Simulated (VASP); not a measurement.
# CaGe2Pd2 (I4/mmm) in VASP: a series of runs

The runs below take CaGe2Pd2 through band structure, relaxation of the atoms, with PBE.

All numbers are computed with VASP 6.6.1; they aren't measurements. Logs are shortened: lines on timing, memory, paths and dates and some standing lists are left out, and cuts for length are marked.

**1. The structure**

The structure is tetragonal, space group I4/mmm (No. 139). Conventional cell: a = 4.309 Å, b = 4.309 Å, c = 10.112 Å, α = 90.00°, β = 90.00°, γ = 90.00°. Pd (site symmetry -4m2) has 4 Ge at 2.50 Å as nearest neighbours. Ge (site symmetry 4mm) is surrounded by 1 Ge at 2.50 Å and 4 Pd at 2.50 Å. Ca (site symmetry 4/mmm) is surrounded by 8 Ge at 3.29 Å and 8 Pd at 3.32 Å.

The cell is a database's computed one.

**2. Band structure, PBE**

File INCAR:

```
PREC = Accurate
ENCUT = 520
EDIFF = 1E-7
ISMEAR = -1
SIGMA = 0.05
LREAL = F
LASPH = T
NELM = 60
ALGO = Fast
ISIF = 2
LWAVE = F
LCHARG = F
LMAXMIX = 4
GGA = PE
NBANDS = 37
```

File KPOINTS:

```
regular mesh
0
Gamma
  7 7 7
```

File POSCAR:

```
CaGe2Pd2
1.0
   -2.1545804327      2.1545804327      5.0560525547
    2.1545804327     -2.1545804327      5.0560525547
    2.1545804327      2.1545804327     -5.0560525547
Pd Ge Ca
2 2 1
Direct
    0.2500000000      0.7500000000      0.5000000000
    0.7500000000      0.2500000000      0.5000000000
    0.6237858000      0.6237858000      0.0000000000
    0.3762142000      0.3762142000      0.0000000000
    0.0000000000      0.0000000000      0.0000000000
```

File KPOINTS_OPT:

```
path GXYSGZS1NPY1Z,XP
15
line-mode
reciprocal
 0.0000000000  0.0000000000  0.0000000000  G
 0.5000000000 -0.5000000000  0.0000000000  X

 0.5000000000 -0.5000000000  0.0000000000  X
 0.5000000000 -0.5000000000  0.0907971607  Y

 0.5000000000 -0.5000000000  0.0907971607  Y
 0.2953985804 -0.2953985804  0.2953985804  S

 0.2953985804 -0.2953985804  0.2953985804  S
 0.0000000000  0.0000000000  0.0000000000  G

 0.0000000000  0.0000000000  0.0000000000  G
 0.5000000000  0.5000000000 -0.5000000000  Z

 0.5000000000  0.5000000000 -0.5000000000  Z
 0.7046014196  0.2953985804 -0.2953985804  S1

 0.7046014196  0.2953985804 -0.2953985804  S1
 0.5000000000  0.0000000000  0.0000000000  N

 0.5000000000  0.0000000000  0.0000000000  N
 0.7500000000 -0.2500000000 -0.2500000000  P

 0.7500000000 -0.2500000000 -0.2500000000  P
 0.9092028393  0.0907971607 -0.5000000000  Y1

 0.9092028393  0.0907971607 -0.5000000000  Y1
 0.5000000000  0.5000000000 -0.5000000000  Z

 0.5000000000 -0.5000000000  0.0000000000  X
 0.7500000000 -0.2500000000 -0.2500000000  P
```

Potentials or basis: VASP PAW PBE potentials, release 64 (Pd, Ge_d, Ca_sv).

Started as:

```sh
$ cat potpaw_PBE.64/Pd/POTCAR potpaw_PBE.64/Ge_d/POTCAR potpaw_PBE.64/Ca_sv/POTCAR > POTCAR
$ mpirun -np 1 vasp_std > vasp.out
```

OUTCAR:

```text
PREC = Accurate
   ENCUT = 520
   EDIFF = 1E-7
   ISMEAR = -1
   LREAL = F
   LASPH = T
   NELM = 60
   ISIF = 2
   GGA = PE

 ion  position               nearest neighbor table
   1  0.250  0.750  0.500-   4 2.50   3 2.50   4 2.50   3 2.50   2 3.05   2 3.05   2 3.05   2 3.05

   2  0.750  0.250  0.500-   4 2.50   3 2.50   4 2.50   3 2.50   1 3.05   1 3.05   1 3.05   1 3.05

   3  0.624  0.624  0.000-   4 2.50   2 2.50   1 2.50   1 2.50   2 2.50
   4  0.376  0.376  0.000-   3 2.50   2 2.50   1 2.50   1 2.50   2 2.50
   5  0.000  0.000  0.000-

  LATTYP: Found a body centered tetragonal cell.
 ALAT       =     4.3091608654
 C/A-ratio  =     2.3466529622

  Lattice vectors:

 A1 = (  -2.1545804327,   2.1545804327,   5.0560525547)
 A2 = (   2.1545804327,  -2.1545804327,   5.0560525547)
 A3 = (   2.1545804327,   2.1545804327,  -5.0560525547)

Analysis of symmetry for initial positions (statically):
=====================================================================
 Subroutine PRICEL returns:
 Original cell was already a primitive cell.

 Routine SETGRP: Setting up the symmetry group for a
 body centered tetragonal supercell.

 Subroutine GETGRP returns: Found 16 space group operations
 (whereof 16 operations were pure point group operations)
 out of a pool of 16 trial point group operations.

The static configuration has the point symmetry D_4h.

Analysis of symmetry for dynamics (positions and initial velocities):
=====================================================================
 Subroutine PRICEL returns:
 Original cell was already a primitive cell.

 Routine SETGRP: Setting up the symmetry group for a
 body centered tetragonal supercell.

 Subroutine GETGRP returns: Found 16 space group operations
 (whereof 16 operations were pure point group operations)
 out of a pool of 16 trial point group operations.

The dynamic configuration has the point symmetry D_4h.

 Subroutine INISYM returns: Found 16 space group operations
 (whereof 16 operations are pure point group operations),
 and found     1 'primitive' translations

----------------------------------------------------------------------------------------

                                     Primitive cell

  volume of cell :      93.8852

  direct lattice vectors                    reciprocal lattice vectors
    -2.154580433  2.154580433  5.056052555     0.000000000  0.232063743  0.098891377
     2.154580433 -2.154580433  5.056052555     0.232063743  0.000000000  0.098891377
     2.154580433  2.154580433 -5.056052555     0.232063743  0.232063743  0.000000000

  length of vectors
     5.903228025  5.903228025  5.903228025     0.252255992  0.252255992  0.328187693

  position of ions in fractional coordinates (direct lattice)
     0.250000000  0.750000000  0.500000000
     0.750000000  0.250000000  0.500000000
     0.623785800  0.623785800  0.000000000
     0.376214200  0.376214200  0.000000000
     0.000000000  0.000000000  0.000000000

  ion indices of the primitive-cell ions
   primitive index   ion index
                 1           1
                 2           2
                 3           3
                 4           4
                 5           5

----------------------------------------------------------------------------------------

 KPOINTS: regular mesh

Automatic generation of k-mesh.
 Grid dimensions read from file:
 generate k-points for:    7    7    7

 Generating k-lattice:

  Cartesian coordinates                     Fractional coordinates (reciprocal lattice)
     0.000000000  0.033151963  0.014127340     0.142857143  0.000000000 -0.000000000
     0.033151963  0.000000000  0.014127340     0.000000000  0.142857143 -0.000000000
     0.033151963  0.033151963  0.000000000     0.000000000  0.000000000  0.142857143

  Length of vectors
     0.036036570  0.036036570  0.046883956

  Shift w.r.t. Gamma in fractional coordinates (k-lattice)
     0.000000000  0.000000000  0.000000000

 Subroutine IBZKPT returns following result:
 ===========================================

 Found     40 irreducible k-points:

 Following reciprocal coordinates:
            Coordinates               Weight
  0.000000  0.000000  0.000000      1.000000
  0.142857 -0.000000  0.000000      8.000000
  0.285714 -0.000000  0.000000      8.000000
  0.428571 -0.000000  0.000000      8.000000
  0.142857  0.142857  0.000000      8.000000
  0.285714  0.142857  0.000000     16.000000
[... 16 lines left out ...]
 -0.142857  0.285714  0.142857      8.000000
 -0.428571  0.428571  0.142857      8.000000
 [... further k-points ...]
   k-points           NKPTS =     40   k-points in BZ     NKDIM =     40   number of bands    NBANDS=     37
   number of dos      NEDOS =    301   number of ions     NIONS =      5
   total plane-waves  NPLWV = 110592
   dimension x,y,z NGX =    48 NGY =   48 NGZ =   48
   dimension x,y,z NGXF=    96 NGYF=   96 NGZF=   96
   ions per type =               2   2   1
[... 40 lines left out ...]
   IVDW    =     0    specifies the selected vdW correction
   LEPSILON=     F    determine dielectric tensor
   LRPA    =     F    only Hartree local field effects (RPA)
 non-spin polarized calculation
 RMM-DIIS sequential band-by-band and
  energy-cutoff  :      520.00
  volume of cell :       93.89
 maximum number of plane-waves:      2549
 NGX is ok and might be reduce to    48
   NGX = 21   NGY = 21   NGZ = 21

 number of electron      58.0000007 magnetization

 Free energy of the ion-electron system (eV)
  ---------------------------------------------------
  ext. energy  EPLUGINS =         0.00000000
  ---------------------------------------------------
  free energy    TOTEN  =       -24.89940551 eV

  energy without entropy =      -24.87697547  energy(sigma->0) =      -24.88819049

 E-fermi :   6.9380     XC(G=0): -11.2190

 val. band max:        6.9004365772   @ k =  -0.4286   0.4286   0.1429
 cond. band min:       6.9675033275   @ k =   0.2857   0.1429   0.1429
 fundamental gap:      0.0670667504
 Fermi energy:         6.9380442507

 k-point     1 :       0.0000    0.0000    0.0000
  band No.  band energies     occupation
      1     -34.0250      2.00000
      2     -17.6051      2.00000
      3     -17.5347      2.00000
      4     -17.5347      2.00000
      5     -17.4802      2.00000
      6     -17.4731      2.00000
[... 29 lines left out ...]
     36      11.6008      0.00000
     37      11.7672      0.00000

 k-point     2 :       0.1429   -0.0000    0.0000
  band No.  band energies     occupation
      1     -34.0247      2.00000
      2     -17.6052      2.00000
      3     -17.5354      2.00000
      4     -17.5348      2.00000
      5     -17.4802      2.00000
      6     -17.4726      2.00000
[... 29 lines left out ...]
     36      11.5062      0.00000
     37      12.1042      0.00000

 k-point     3 :       0.2857   -0.0000    0.0000
  band No.  band energies     occupation
      1     -34.0241      2.00000
      2     -17.6053      2.00000
      3     -17.5371      2.00000
      4     -17.5350      2.00000
      5     -17.4803      2.00000
      6     -17.4716      2.00000
[... 29 lines left out ...]
     36      11.9292      0.00000
     37      11.9499      0.00000

 k-point     4 :       0.4286   -0.0000    0.0000
  band No.  band energies     occupation
      1     -34.0236      2.00000
      2     -17.6054      2.00000
      3     -17.5385      2.00000
      4     -17.5352      2.00000
      5     -17.4802      2.00000
      6     -17.4707      2.00000
[... 29 lines left out ...]
     36      11.4290      0.00000
     37      12.5073      0.00000
[... 683 lines left out ...]
      1     -34.0234      2.00000
      2     -17.6053      2.00000
      3     -17.5388      2.00000
      4     -17.5358      2.00000
      5     -17.4797      2.00000
      6     -17.4708      2.00000
[... 29 lines left out ...]
     36      11.6995      0.00000
     37      12.1435      0.00000

 k-point    23 :      -0.1429    0.2857    0.1429
  band No.  band energies     occupation
      1     -34.0236      2.00000
      2     -17.6053      2.00000
      3     -17.5384      2.00000
      4     -17.5351      2.00000
      5     -17.4800      2.00000
      6     -17.4710      2.00000
[... 29 lines left out ...]
     36      11.4187      0.00000
     37      12.4683      0.00000

 k-point    24 :      -0.4286    0.4286    0.1429
  band No.  band energies     occupation
      1     -34.0228      2.00000
      2     -17.6052      2.00000
      3     -17.5406      2.00000
      4     -17.5370      2.00000
      5     -17.4795      2.00000
      6     -17.4697      2.00000
[... 29 lines left out ...]
     36      11.9646      0.00000
     37      12.2320      0.00000

 [... further k-points ...]

------------------------ aborting loop because EDIFF is reached ----------------------------------------

  FORCE on cell =-STRESS in cart. coord.  units (eV):
  Direction    XX          YY          ZZ          XY          YZ          ZX
  --------------------------------------------------------------------------------------
  -------------------------------------------------------------------------------------
  Total        1.6363455      1.6363455      1.5037138      0.0000000      0.0000000     -0.0000000
  in kB       27.9247055     27.9247055     25.6613078      0.0000000      0.0000000     -0.0000000
  external PRESSURE =      27.1702396 kB  Pullay stress =       0.0000000 kB

 VOLUME and BASIS-vectors are now :
 -----------------------------------------------------------------------------
  energy-cutoff  :      520.00
  volume of cell :       93.89
      direct lattice vectors                 reciprocal lattice vectors
    -2.154580433  2.154580433  5.056052555     0.000000000  0.232063743  0.098891377
     2.154580433 -2.154580433  5.056052555     0.232063743  0.000000000  0.098891377
     2.154580433  2.154580433 -5.056052555     0.232063743  0.232063743  0.000000000

 POSITION                                       TOTAL-FORCE (eV/Angst)
 -----------------------------------------------------------------------------------
      2.15458     -0.00000      2.52803         0.000000      0.000000      0.000000
     -0.00000      2.15458      2.52803         0.000000      0.000000      0.000000
      0.00000      0.00000      6.30779        -0.000000     -0.000000     -0.114505
      0.00000      0.00000      3.80432        -0.000000     -0.000000      0.114505
      0.00000      0.00000      0.00000         0.000000      0.000000      0.000000
 -----------------------------------------------------------------------------------
    total drift:                               -0.000000     -0.000000      0.000000

  FREE ENERGIE OF THE ION-ELECTRON SYSTEM (eV)
  ---------------------------------------------------
  free  energy   TOTEN  =       -24.8994055058 eV

  energy  without entropy=      -24.8769754746  energy(sigma->0) =      -24.88819049
```

It took 52 min on 1 thread of Intel Xeon Platinum 8488C (Sapphire Rapids), shared host; peak memory 0.48 GiB.

What came out:

* Free energy: -24.8994 eV
* Pressure: 2.7 GPa
* Largest force: 0.115 eV/Å
* Band gap along the path: none (metal or under the smearing width)

Forces on the atoms (eV/Å):
```
Pd   0.000  0.000  0.000
Pd   0.000  0.000  0.000
Ge   0.000  0.000 -0.115
Ge   0.000  0.000  0.115
Ca   0.000  0.000  0.000
```

Stress tensor (GPa, compression positive):
```
2.79 0.00 0.00
0.00 2.79 0.00
0.00 0.00 2.57
```

Levels at the corners of the path, in eV from the Fermi level:
```
point  band 27  band 28  band 29  band 30  band 31  band 32
    Γ    -1.44    -0.62    -0.62     1.09     1.81     1.81
    X    -2.55    -1.80    -0.88    -0.51    -0.37     2.90
    X    -2.55    -1.80    -0.88    -0.51    -0.37     2.90
    Y    -2.59    -1.27    -0.87    -0.24    -0.02     2.94
    Y    -2.59    -1.27    -0.87    -0.24    -0.02     2.94
    S    -2.87     0.21     0.37     0.37     2.99     3.00
    S    -2.87     0.21     0.37     0.37     2.99     3.00
    Γ    -1.44    -0.62    -0.62     1.09     1.81     1.81
    Γ    -1.44    -0.62    -0.62     1.09     1.81     1.81
    Z    -1.05    -1.05     1.16     1.64     2.79     2.97
    Z    -1.05    -1.05     1.16     1.64     2.79     2.97
   S1    -2.87     0.21     0.37     0.37     2.99     3.00
   S1    -2.87     0.21     0.37     0.37     2.99     3.00
    N    -2.48    -1.41     0.34     1.77     2.37     2.77
    N    -2.48    -1.41     0.34     1.77     2.37     2.77
    P    -2.49    -1.32    -1.32    -0.48    -0.48     2.36
    P    -2.49    -1.32    -1.32    -0.48    -0.48     2.36
   Y1    -2.59    -1.27    -0.87    -0.24    -0.02     2.94
   Y1    -2.59    -1.27    -0.87    -0.24    -0.02     2.94
    Z    -1.05    -1.05     1.16     1.64     2.79     2.97
    X    -2.55    -1.80    -0.88    -0.51    -0.37     2.90
    P    -2.49    -1.32    -1.32    -0.48    -0.48     2.36
```

**3. Relaxation of the atoms, PBE, 18.77 Å³/atom (strain = -0.04)**

File INCAR:

```
  PREC = Accurate
  ENCUT = 520
  EDIFF = 1E-6
  ISMEAR = -1
  SIGMA = 0.05
  LREAL = False
  LASPH = True
  NELM = 80
  ALGO = Fast
  ISIF = 2
  LWAVE = False
  LCHARG = False
  GGA = PE
  IBRION = 2
  NSW = 40
  EDIFFG = -0.02
```

File KPOINTS:

```
Automatic mesh
0
Gamma
  7 7 7
```

Changes to POSCAR since step 2:

```diff
@@ -2,5 +2,5 @@
 1.0
-   -2.1545804327      2.1545804327      5.0560525547
-    2.1545804327     -2.1545804327      5.0560525547
-    2.1545804327      2.1545804327     -5.0560525547
+   -2.1976720414      2.1976720414      5.0560525547
+    2.1976720414     -2.1976720414      5.0560525547
+    2.1114888240      2.1114888240     -5.0560525547
 Pd Ge Ca
```

Potentials or basis: VASP PAW PBE potentials, release 64 (Pd, Ge_d, Ca_sv).

Started as:

```sh
$ cat potpaw_PBE.64/Pd/POTCAR potpaw_PBE.64/Ge_d/POTCAR potpaw_PBE.64/Ca_sv/POTCAR > POTCAR
$ mpirun -np 1 vasp_std > vasp.out
```

Wall time 21 min (1 thread of AMD EPYC 9R45 (Zen 5), shared host); peak memory 0.45 GiB.

The run converged. Its results:

```yaml
Free_energy: -24.8925 eV
Energy_gained_by_relaxing: 0.2 meV/atom
Ionic_steps: 3
Pressure_after_relaxing: 2.7 GPa
Largest_force_after_relaxing: 0.003 eV/Å
Band_gap_on_the_k_mesh: none (metal or under the smearing width)
```

**4. Relaxation of the atoms, PBE, 18.78 Å³/atom (strain = -0.02)**

INCAR is that of step 3.

KPOINTS is that of step 3.

Changes to POSCAR since step 3:

```diff
@@ -2,5 +2,5 @@
 1.0
-   -2.1976720414      2.1976720414      5.0560525547
-    2.1976720414     -2.1976720414      5.0560525547
-    2.1114888240      2.1114888240     -5.0560525547
+   -2.1761262370      2.1761262370      5.0560525547
+    2.1761262370     -2.1761262370      5.0560525547
+    2.1330346284      2.1330346284     -5.0560525547
 Pd Ge Ca
```

Started as:

```sh
$ cat potpaw_PBE.64/Pd/POTCAR potpaw_PBE.64/Ge_d/POTCAR potpaw_PBE.64/Ca_sv/POTCAR > POTCAR
$ mpirun -np 1 vasp_std > vasp.out
```

It took 24 min on 1 thread of AMD EPYC 9R45 (Zen 5), shared host; peak memory 0.45 GiB.

It converged, with:

- Free energy: -24.8985 eV
- Energy gained by relaxing: 0.2 meV/atom
- Ionic steps: 3
- Pressure after relaxing: 2.6 GPa
- Band gap on the k mesh: none (metal or under the smearing width)

**5. Band structure, PBE**

File INCAR:

```
SYSTEM = CaGe2Pd2
PREC = Accurate ; ENCUT = 900
EDIFF = 1E-6 ; ISMEAR = -1
SIGMA = 0.05 ; LREAL = .FALSE.
LASPH = .TRUE. ; NELM = 100
ALGO = Fast ; ISIF = 2
LWAVE = .FALSE. ; LCHARG = .FALSE.
LMAXMIX = 4 ; GGA = PE
NBANDS = 37
```

File KPOINTS:

```
regular mesh
0
G
  7 7 7
  0 0 0
```

Changes to POSCAR since step 4:

```diff
@@ -2,5 +2,5 @@
 1.0
-   -2.1761262370      2.1761262370      5.0560525547
-    2.1761262370     -2.1761262370      5.0560525547
-    2.1330346284      2.1330346284     -5.0560525547
+   -2.1545804327      2.1545804327      5.0560525547
+    2.1545804327     -2.1545804327      5.0560525547
+    2.1545804327      2.1545804327     -5.0560525547
 Pd Ge Ca
```

Changes to KPOINTS_OPT since step 2:

```diff
@@ -1,3 +1,3 @@
 path GXYSGZS1NPY1Z,XP
-15
+20
 line-mode
```

Started as:

```sh
$ cat potpaw_PBE.64/Pd/POTCAR potpaw_PBE.64/Ge_d/POTCAR potpaw_PBE.64/Ca_sv/POTCAR > POTCAR
$ mpirun -np 1 vasp_std > vasp.out
```

Wall time 46 min (1 thread of Intel Xeon Platinum 8559C (Emerald Rapids), shared host); peak memory 0.71 GiB.

Results (log left out):

```yaml
Free_energy: -24.8986 eV
Pressure: 2.8 GPa
Largest_force: 0.114 eV/Å
Band_gap_along_the_path: none (metal or under the smearing width)
```

Forces in eV/Å, atoms in the order of the input:
```
Pd   0.000  0.000  0.000
Pd   0.000  0.000  0.000
Ge   0.000  0.000 -0.114
Ge   0.000  0.000  0.114
Ca   0.000  0.000  0.000
```

Stress tensor (GPa, compression positive):
```
2.85 0.00 0.00
0.00 2.85 0.00
0.00 0.00 2.61
```

Levels at the corners of the path, in eV from the Fermi level:
```
point  band 27  band 28  band 29  band 30  band 31  band 32
    Γ    -1.44    -0.62    -0.62     1.09     1.81     1.81
    X    -2.55    -1.80    -0.88    -0.51    -0.37     2.91
    X    -2.55    -1.80    -0.88    -0.51    -0.37     2.91
    Y    -2.59    -1.27    -0.87    -0.24    -0.02     2.94
    Y    -2.59    -1.27    -0.87    -0.24    -0.02     2.94
    S    -2.87     0.21     0.37     0.37     2.99     3.00
    S    -2.87     0.21     0.37     0.37     2.99     3.00
    Γ    -1.44    -0.62    -0.62     1.09     1.81     1.81
    Γ    -1.44    -0.62    -0.62     1.09     1.81     1.81
    Z    -1.05    -1.05     1.16     1.64     2.79     2.97
    Z    -1.05    -1.05     1.16     1.64     2.79     2.97
   S1    -2.87     0.21     0.37     0.37     2.99     3.00
   S1    -2.87     0.21     0.37     0.37     2.99     3.00
    N    -2.48    -1.41     0.34     1.77     2.37     2.77
    N    -2.48    -1.41     0.34     1.77     2.37     2.77
    P    -2.49    -1.32    -1.32    -0.48    -0.48     2.36
    P    -2.49    -1.32    -1.32    -0.48    -0.48     2.36
   Y1    -2.59    -1.27    -0.87    -0.24    -0.02     2.94
   Y1    -2.59    -1.27    -0.87    -0.24    -0.02     2.94
    Z    -1.05    -1.05     1.16     1.64     2.79     2.97
    X    -2.55    -1.80    -0.88    -0.51    -0.37     2.91
    P    -2.49    -1.32    -1.32    -0.48    -0.48     2.36
```

**6. The reference run**

An earlier run on the cell as given: functional PBE; potentials or basis VASP PAW PBE potentials, release 64 (Pd, Ge_d, Ca_sv); cutoff 520 eV; k mesh 9 × 9 × 9; occupations fermi-dirac, width 0.05 eV; no spin polarisation.

- Pressure: 2.7 GPa
- Largest force: 0.098 eV/Å
- Band gap on the k mesh: none (metal or under the smearing width)

**7. Summary**

```tsv
task	k mesh	cutoff (eV)	pressure (GPa)	largest force (eV/Å)
band structure	7 × 7 × 7	520	2.7	0.11
band structure	7 × 7 × 7	900	2.8	0.11
single point	9 × 9 × 9	520	2.7	0.10
```

Alike in all rows: level PBE; potentials or basis VASP PAW PBE potentials, release 64 (Pd, Ge_d, Ca_sv); no spin polarisation; cell as given; smearing fermi-dirac 0.05 eV.

Absolute energies hang on the potentials; compare differences alone.
